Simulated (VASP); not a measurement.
**KNi under several levels and settings**

Several runs on KNi, each with its own level, job or cell. The steps: relaxation of the start cell, second relaxation, reference run, a single point (revPBE + D3(BJ), through ASE), changed input, full relaxation (optB88-vdW, atoms displaced, through ASE), changed input, full relaxation (LAK, cell compressed, through ASE), changed input and full relaxation (PBE, through ASE). The cell is invented: other elements were put on sites of a known structure type. It may not be a known or stable phase. Left out of this account: 1 further run (self-consistent run: it ended without a result to show).

Method: PBE, spin-polarised from a ferromagnetic start (one magnetic atom a cell); plane waves and PAW (K_sv, Ni), in VASP 6.6.1.

### 1. The structure

Before any relaxation, the start is as follows. It takes space group Cmmm (No. 65, orthorhombic). The conventional cell has a = 3.403 Å, b = 5.046 Å, c = 4.859 Å, α = 90.00°, β = 90.00°, γ = 90.00°. K has 4 Ni at 2.97 Å and 4 K at 3.04 Å nearest. Nearest to Ni lie 4 K at 2.97 Å and 4 Ni at 3.04 Å. Farther neighbours are not listed.

### 2. Relaxation of the start cell

The start need not lie at this functional's minimum. ISIF = 3 frees volume, shape and positions, and EDIFFG sets the threshold on forces and stress at which the search stops. PBE, the usual starting point, adds the gradient of the density.

INCAR

```
SYSTEM = KNi
PREC = Accurate
ENCUT = 400
EDIFF = 1E-06
NELM = 100
ISMEAR = -1
SIGMA = 0.05
LREAL = .FALSE.
ALGO = Normal
GGA = PE
ISPIN = 2
MAGMOM = 0 1
LMAXMIX = 4
LORBIT = 11
LWAVE = .FALSE.
LCHARG = .FALSE.
IBRION = 2
NSW = 60
ISIF = 3
EDIFFG = -0.01
```

POSCAR

```
KNi
1.0
    1.7013621700     -2.5228978400      0.0000000000
    1.7013621700      2.5228978400      0.0000000000
    0.0000000000      0.0000000000      4.8590734500
K Ni
1 1
Direct
    0.5000000000      0.5000000000      0.5000000000
    0.0000000000      0.0000000000      0.0000000000
```

KPOINTS

```
Automatic mesh
0
Gamma
8 8 5
0 0 0
```

The projector-augmented-wave data sets are K_sv and Ni (PBE family, release 64).

Run with:

```console
$ mpirun -np 1 vasp_std
```

The log of the run:

```text
[banner, memory and clock lines left out]
running    1 mpi-ranks, on    1 nodes
 distrk:  each k-point on    1 cores,    1 groups
 distr:  one band on    1 cores,    1 groups

 POSCAR found type information on POSCAR K Ni
 POSCAR found :  2 types and       2 ions
 LDA part: xc-table for (Slater+PW92), standard interpolation
 POSCAR, INCAR and KPOINTS ok, starting setup
 FFT: planning ... GRIDC
 FFT: planning ... GRID_SOFT
 FFT: planning ... GRID
 WAVECAR not read
 entering main loop
       N       E                     dE             d eps       ncg     rms          rms(c)
DAV:   1     0.106106074465E+03    0.10611E+03   -0.77763E+03  3552   0.117E+03
DAV:   2     0.135305527930E+01   -0.10475E+03   -0.99411E+02  3738   0.289E+02
DAV:   3    -0.470862970385E+01   -0.60617E+01   -0.59755E+01  6324   0.689E+01
DAV:   4    -0.483515602920E+01   -0.12653E+00   -0.12630E+00  4536   0.703E+00
DAV:   5    -0.483786892058E+01   -0.27129E-02   -0.27126E-02  5506   0.103E+00    0.108E+01
DAV:   6    -0.612845136836E+01   -0.12906E+01   -0.10544E+01  3570   0.445E+01    0.126E+01
DAV:   7    -0.446170145924E+01    0.16667E+01   -0.68127E+00  4002   0.310E+01    0.419E+00
DAV:   8    -0.448245380548E+01   -0.20752E-01   -0.31419E-01  5052   0.440E+00    0.376E+00
DAV:   9    -0.443952484940E+01    0.42929E-01   -0.15806E-01  4066   0.498E+00    0.645E-01
DAV:  10    -0.444217099808E+01   -0.26461E-02   -0.86390E-03  4960   0.119E+00    0.273E-01
DAV:  11    -0.444228512987E+01   -0.11413E-03   -0.77991E-04  4474   0.301E-01    0.130E-01
DAV:  12    -0.444231163001E+01   -0.26500E-04   -0.10977E-04  4868   0.120E-01    0.761E-02
DAV:  13    -0.444230050616E+01    0.11124E-04   -0.65415E-05  4994   0.820E-02    0.200E-02
DAV:  14    -0.444230188859E+01   -0.13824E-05   -0.93522E-06  4794   0.263E-02    0.688E-03
DAV:  15    -0.444230217509E+01   -0.28650E-06   -0.80885E-07  2704   0.110E-02
   1 F= -.44423022E+01 E0= -.44354829E+01  d E =-.444230E+01  mag=     0.1791
 curvature:   0.00 expect dE= 0.000E+00 dE for cont linesearch  0.000E+00
 trial: gam= 0.00000 g(F)=  0.751E-61 g(S)=  0.510E-01 ort = 0.000E+00 (trialstep = 0.100E+01)
 search vector abs. value=  0.510E-01
 bond charge predicted
       N       E                     dE             d eps       ncg     rms          rms(c)
DAV:   1    -0.499363366769E+01   -0.55133E+00   -0.87598E+00  3822   0.371E+01    0.712E+00
DAV:   2    -0.722350174013E+01   -0.22299E+01   -0.23144E+01  4066   0.443E+01    0.230E+01
DAV:   3    -0.448938972306E+01    0.27341E+01   -0.10523E+01  4134   0.381E+01    0.236E+00
DAV:   4    -0.449279465799E+01   -0.34049E-02   -0.29199E-01  3858   0.435E+00    0.190E+00
DAV:   5    -0.447985436158E+01    0.12940E-01   -0.34779E-02  5848   0.168E+00    0.904E-01
DAV:   6    -0.447857996931E+01    0.12744E-02   -0.23241E-03  4906   0.466E-01    0.487E-01
DAV:   7    -0.447799767891E+01    0.58229E-03   -0.18947E-03  4902   0.386E-01    0.124E-01
DAV:   8    -0.447806425771E+01   -0.66579E-04   -0.28010E-04  5012   0.157E-01    0.663E-02
DAV:   9    -0.447812525578E+01   -0.60998E-04   -0.19571E-04  4822   0.163E-01    0.402E-02
DAV:  10    -0.447813714207E+01   -0.11886E-04   -0.27663E-05  5088   0.601E-02    0.214E-02
DAV:  11    -0.447814010806E+01   -0.29660E-05   -0.80176E-06  4436   0.305E-02    0.613E-03
DAV:  12    -0.447814035593E+01   -0.24787E-06   -0.10740E-06  2772   0.116E-02
   2 F= -.44781404E+01 E0= -.44698666E+01  d E =-.358382E-01  mag=     0.2257
[... from here on, the cycles between the ionic steps are left out ...]
   3 F= -.44861996E+01 E0= -.44765115E+01  d E =-.438975E-01  mag=     0.3336
   4 F= -.44877646E+01 E0= -.44783743E+01  d E =-.454624E-01  mag=     0.3082
   5 F= -.44905776E+01 E0= -.44809732E+01  d E =-.281301E-02  mag=     0.3271
   6 F= -.44952904E+01 E0= -.44851466E+01  d E =-.752575E-02  mag=     0.3664
   7 F= -.44976823E+01 E0= -.44872874E+01  d E =-.239192E-02  mag=     0.3778
   8 F= -.45049039E+01 E0= -.44938999E+01  d E =-.961350E-02  mag=     0.3899
   9 F= -.45194810E+01 E0= -.45079374E+01  d E =-.241907E-01  mag=     0.3585
  10 F= -.45410824E+01 E0= -.45290684E+01  d E =-.457920E-01  mag=     0.4080
  11 F= -.44343054E+01 E0= -.44220366E+01  d E =0.609850E-01  mag=     0.3492
  12 F= -.45424562E+01 E0= -.45305847E+01  d E =-.471659E-01  mag=     0.4345
  13 F= -.45421709E+01 E0= -.45304551E+01  d E =-.468805E-01  mag=     0.4457
  14 F= -.45429982E+01 E0= -.45312849E+01  d E =-.477078E-01  mag=     0.4451
  15 F= -.45429116E+01 E0= -.45312147E+01  d E =-.476213E-01  mag=     0.4460
  16 F= -.45441934E+01 E0= -.45321726E+01  d E =-.128179E-02  mag=     0.4456
  17 F= -.45441936E+01 E0= -.45321701E+01  d E =-.128201E-02  mag=     0.4457
  18 F= -.45441879E+01 E0= -.45321798E+01  d E =-.127628E-02  mag=     0.4457
  19 F= -.45443197E+01 E0= -.45323101E+01  d E =-.131760E-03  mag=     0.4395
  20 F= -.45443647E+01 E0= -.45323427E+01  d E =-.176809E-03  mag=     0.4416
  21 F= -.45443319E+01 E0= -.45323109E+01  d E =-.144008E-03  mag=     0.4437
  22 F= -.45442804E+01 E0= -.45322677E+01  d E =-.925007E-04  mag=     0.4447
  23 F= -.45443083E+01 E0= -.45322987E+01  d E =-.120350E-03  mag=     0.4440
  24 F= -.45443246E+01 E0= -.45323165E+01  d E =-.136673E-03  mag=     0.4436
  25 F= -.45443289E+01 E0= -.45323192E+01  d E =-.140942E-03  mag=     0.4436
  26 F= -.45442726E+01 E0= -.45323222E+01  d E =0.562998E-04  mag=     0.4400
  27 F= -.45443481E+01 E0= -.45323398E+01  d E =-.192785E-04  mag=     0.4422
 curvature:  -0.58 expect dE=-0.157E-03 dE for cont linesearch -0.111E-03
 ZBRENT: interpolating
 opt :   0.4082  next Energy=    -4.544342 (dE=-0.136E-04)
 bond charge predicted
       N       E                     dE             d eps       ncg     rms          rms(c)
DAV:   1    -0.454494750582E+01   -0.59944E-03   -0.62094E-03  3582   0.110E+00    0.262E-01
DAV:   2    -0.454753247005E+01   -0.25850E-02   -0.17680E-02  3870   0.168E+00    0.658E-01
DAV:   3    -0.454433931956E+01    0.31932E-02   -0.91274E-03  3924   0.123E+00    0.375E-02
DAV:   4    -0.454434412063E+01   -0.48011E-05   -0.21843E-04  4456   0.107E-01    0.393E-02
DAV:   5    -0.454434096503E+01    0.31556E-05   -0.22937E-05  5578   0.434E-02    0.170E-02
DAV:   6    -0.454434084305E+01    0.12198E-06   -0.13540E-06  3262   0.995E-03
  28 F= -.45443408E+01 E0= -.45323368E+01  d E =-.119765E-04  mag=     0.4432
 curvature:  -0.07 expect dE=-0.678E-06 dE for cont linesearch -0.514E-07
 trial: gam=-0.01289 g(F)=  0.122E-59 g(S)=  0.943E-05 ort = 0.640E-05 (trialstep = 0.276E+01)
 search vector abs. value=  0.928E-05
 reached required accuracy - stopping structural energy minimisation
```

Elapsed: 13 min, on 1 MPI rank of AMD EPYC 7R43, shared host; peak memory 0.14 GiB.

Lines that name or quote the potential files are left out of all logs, and their timing lines are given in words.

Parts of OUTCAR (step 2):

```text
ion  position               nearest neighbor table
   1  0.500  0.500  0.500-   2 2.97   2 2.97   2 2.97   2 2.97
   2  0.000  0.000  0.000-   1 2.97   1 2.97   1 2.97   1 2.97

  LATTYP: Found a base centered orthorhombic cell.
 ALAT       =     3.4027243400
 B/A-ratio  =     1.4828693646
 C/A-ratio  =     1.4279950312

 Subroutine GETGRP returns: Found  8 space group operations
 (whereof  8 operations were pure point group operations)

The static configuration has the point symmetry D_2h.

 Found     63 irreducible k-points:

   k-points           NKPTS =     63   k-points in BZ     NKDIM =     63   number of bands    NBANDS=     14

   dimension x,y,z NGX =    20 NGY =   20 NGZ =   32
   dimension x,y,z NGXF=    40 NGYF=   40 NGZF=   64

   ENCUT  =  400.0 eV  29.40 Ry    5.42 a.u.   4.96  4.96  7.92*2*pi/ulx,y,z

   NELECT =      19.0000    total number of electrons

 k-points in reciprocal lattice and weights: Automatic mesh
   0.00000000  0.00000000  0.00000000       0.003
   0.12500000 -0.00000000  0.00000000       0.013
   0.25000000 -0.00000000  0.00000000       0.013
   0.37500000 -0.00000000  0.00000000       0.013
   0.50000000 -0.00000000  0.00000000       0.006
   0.12500000  0.12500000  0.00000000       0.006
   0.25000000  0.12500000  0.00000000       0.013
   0.37500000  0.12500000  0.00000000       0.013
   0.50000000  0.12500000  0.00000000       0.013
[...]
-0.37500000  0.37500000  0.40000000       0.013
   0.50000000  0.50000000  0.40000000       0.006

 average (electrostatic) potential at core
       1 -35.5393       2 -87.4379

 E-fermi :   2.8642

 spin component 1
 k-point     1 :       0.0000    0.0000    0.0000
  band No.  band energies     occupation
    ...
      6       1.3156      1.00000
      7       1.4976      1.00000
      8       2.3318      0.99998
      9       2.3334      0.99998
     10       2.3453      0.99997
     11       5.4208      0.00000
     12       5.4767      0.00000
     13       6.8503      0.00000
     14      11.6893      0.00000

 k-point     2 :       0.1250   -0.0000    0.0000
  band No.  band energies     occupation
    ...
      6       1.3695      1.00000
      7       1.5917      1.00000
      8       2.2486      1.00000
      9       2.2861      0.99999
     10       2.3503      0.99997
     11       5.3937      0.00000
     12       5.7568      0.00000
     13       7.0951      0.00000
     14      11.4192      0.00000

 k-point     3 :       0.2500   -0.0000    0.0000
  band No.  band energies     occupation
    ...
      6       1.5057      1.00000
      7       1.8102      1.00000
      8       2.0523      1.00000
      9       2.1785      1.00000
     10       2.3757      0.99994
     11       5.2112      0.00000
     12       6.3643      0.00000
     13       7.2176      0.00000
     14      10.3320      0.00000

 k-point     4 :       0.3750   -0.0000    0.0000
  band No.  band energies     occupation
    ...
      6       1.7681      1.00000
      7       1.8799      1.00000
      8       2.0740      1.00000
      9       2.1099      1.00000
     10       2.4015      0.99990
     11       4.9017      0.00000
     12       5.5202      0.00000
     13       6.9986      0.00000
     14      10.3641      0.00000

 k-point     5 :       0.5000   -0.0000    0.0000
  band No.  band energies     occupation
    ...
      5       1.1526      1.00000
      6       1.8139      1.00000
      7       1.9502      1.00000
      8       2.0354      1.00000
      9       2.4122      0.99988
     10       2.9802      0.08953
     11       3.8463      0.00000
     12       4.7487      0.00000
     13       7.3009      0.00000
     14      10.0876      0.00000

 k-point     6 :       0.1250    0.1250    0.0000
  band No.  band energies     occupation
    ...
      6       1.4301      1.00000
      7       1.6632      1.00000
      8       2.2433      1.00000
      9       2.2479      1.00000
     10       2.2621      0.99999
     11       5.4249      0.00000
     12       6.0730      0.00000
     13       7.3152      0.00000
     14      10.8015      0.00000

  Total       -0.0009266      0.0168367     -0.0103303      0.0000000      0.0000000      0.0000000
  in kB       -0.0323331      0.5874819     -0.3604553      0.0000000      0.0000000      0.0000000
  external PRESSURE =       0.0648978 kB  Pullay stress =       0.0000000 kB

  energy-cutoff  :      400.00
  volume of cell :       45.92
      direct lattice vectors                 reciprocal lattice vectors
     2.123950571 -2.172330217  0.000000000     0.235410375 -0.230167585  0.000000000
     2.123950571  2.172330217  0.000000000     0.235410375  0.230167585  0.000000000
     0.000000000  0.000000000  4.975913691     0.000000000  0.000000000  0.200968116

 POSITION                                       TOTAL-FORCE (eV/Angst)
 -----------------------------------------------------------------------------------
      2.12395      0.00000      2.48796         0.000000     -0.000000      0.000000
      0.00000     -0.00000      0.00000        -0.000000      0.000000      0.000000
 -----------------------------------------------------------------------------------
    total drift:                                0.000000      0.000000      0.000000

  FREE ENERGIE OF THE ION-ELECTRON SYSTEM (eV)
  ---------------------------------------------------
  free  energy   TOTEN  =        -4.5443408430 eV

  energy  without entropy=       -4.5203326602  energy(sigma->0) =       -4.53233675

 reached required accuracy - stopping structural energy minimisation

 total charge
# of ion       s       p       d       tot
------------------------------------------
    1        1.984   5.565   0.068   7.617
    2        0.457   0.107   8.374   8.939
--------------------------------------------------
tot          2.441   5.672   8.442  16.556

 magnetization (x)
# of ion       s       p       d       tot
------------------------------------------
    1       -0.002  -0.002  -0.005  -0.008
    2        0.005   0.001   0.475   0.481
--------------------------------------------------
tot          0.004  -0.000   0.470   0.473

[... 6 further parts left out ...]
```

CONTCAR:

```
KNi
   1.00000000000000
     2.1239505714119553   -2.1723302173013614    0.0000000000000000
     2.1239505714119553    2.1723302173013614    0.0000000000000000
     0.0000000000000000    0.0000000000000000    4.9759136914194597
  K               Ni
     1     1
Direct
     0.5000000000000000    0.5000000000000000    0.5000000000000000
     0.0000000000000000    0.0000000000000000    0.0000000000000000
```

The cell holds one magnetic atom, so no antiferromagnetic order fits into it. The k-mesh is coarse for a metal. LASPH is off, so gradient terms of the non-spherical density inside the spheres are left out; for open d or f shells this can shift gaps and moments. After so large a change of volume the plane waves of the start cell no longer fit, so the final stress carries a basis-set error. The run keeps the 8 symmetry operations of its start, so it cannot find a distortion of lower symmetry.

Relaxation path (22 of 28):

| step | energy less that of the first step (eV) | largest force (eV/Å) | pressure (GPa) | volume (Å³) |
| --- | --- | --- | --- | --- |
| 1 | 0.0000 | 0.0000 | 1.74 | 41.71 |
| 2 | -0.0358 | 0.0000 | 0.51 | 43.08 |
| 4 | -0.0455 | 0.0000 | -0.36 | 44.30 |
| 5 | -0.0483 | 0.0000 | -0.16 | 44.02 |
| 6 | -0.0530 | 0.0000 | 0.55 | 43.17 |
| 7 | -0.0554 | 0.0000 | 0.39 | 43.29 |
| 9 | -0.0772 | 0.0000 | 0.33 | 44.23 |
| 10 | -0.0988 | 0.0000 | 0.28 | 45.11 |
| 11 | 0.0080 | 0.0000 | -1.46 | 45.58 |
| 13 | -0.0999 | 0.0000 | 0.14 | 45.36 |
| 14 | -0.1007 | 0.0000 | 0.22 | 45.28 |
| 15 | -0.1006 | 0.0000 | 0.23 | 45.31 |
| 16 | -0.1019 | 0.0000 | -0.12 | 46.09 |
| 18 | -0.1019 | 0.0000 | -0.11 | 46.04 |
| 19 | -0.1020 | 0.0000 | 0.05 | 45.79 |
| 20 | -0.1021 | 0.0000 | 0.19 | 45.87 |
| 22 | -0.1020 | 0.0000 | 0.02 | 45.99 |
| 23 | -0.1020 | 0.0000 | -0.08 | 45.97 |
| 24 | -0.1020 | 0.0000 | -0.07 | 45.96 |
| 25 | -0.1020 | 0.0000 | -0.10 | 45.95 |
| 27 | -0.1020 | 0.0000 | 0.21 | 45.86 |
| 28 | -0.1020 | 0.0000 | 0.01 | 45.92 |

| cell as run | before | after | change |
| --- | --- | --- | --- |
| a (Å) | 3.043 | 3.038 | -0.2 % |
| b (Å) | 3.043 | 3.038 | -0.2 % |
| c (Å) | 4.859 | 4.976 | +2.4 % |
| γ (°) | 112.01 | 91.29 | -18.5 % |
| volume (Å³/atom) | 20.86 | 22.96 | +10.1 % |

The relaxed structure:

```cif
data_structure
_symmetry_space_group_name_H-M 'P 1'
_symmetry_Int_Tables_number 1
_cell_length_a 3.0381
_cell_length_b 3.0381
_cell_length_c 4.9759
_cell_angle_alpha 90.000
_cell_angle_beta 90.000
_cell_angle_gamma 91.290
_cell_volume 45.92
loop_
_atom_site_label
_atom_site_type_symbol
_atom_site_fract_x
_atom_site_fract_y
_atom_site_fract_z
_atom_site_occupancy
K1 K 0.50000 0.50000 0.50000 1
Ni2 Ni 0.00000 0.00000 0.00000 1
```

Numbers from this step:

```
electrons                                         : 19
bands                                             : 14
irreducible k-points                              : 63
symmetry operations                               : 8
free energy (TOTEN)                               : -4.544 eV
energy at zero smearing                           : -4.532 eV
Fermi energy                                      : 2.864 eV
pressure                                          : 0.006490 GPa
moment of the cell, from the last line of the log : 0.4432 μB
metallic                                          : yes
SCF cycles over all ionic steps                   : 246
```

Spin moment in the PAW sphere by atom:

| atom | spin moment in the PAW sphere (μB) |
| --- | --- |
| K1 | -0.008 |
| Ni2 | 0.481 |

It ends with forces that vanish by symmetry and a pressure of 0.01 GPa.

(Part 1 of 5 ends here.)

[Lines on the potential files, build, host, timing and source positions are cut from VASP's logs without a mark.]

[Logs are printed without paths, hosts, clocks, repeated set-up lines and the standing remarks that a program may print on its own settings, such as how far it seeks lower states.]

[Hosts, paths, dates, database ids (printed as entryN), source tags and the programs' standing remarks are cut or masked in the printed files.]

[A measured line is paired with the nearest computed mode of its activity, which favours agreement.]

[In band tables of VASP the shares of atoms and orbitals are scaled to a sum of 1 inside the atoms' spheres.]
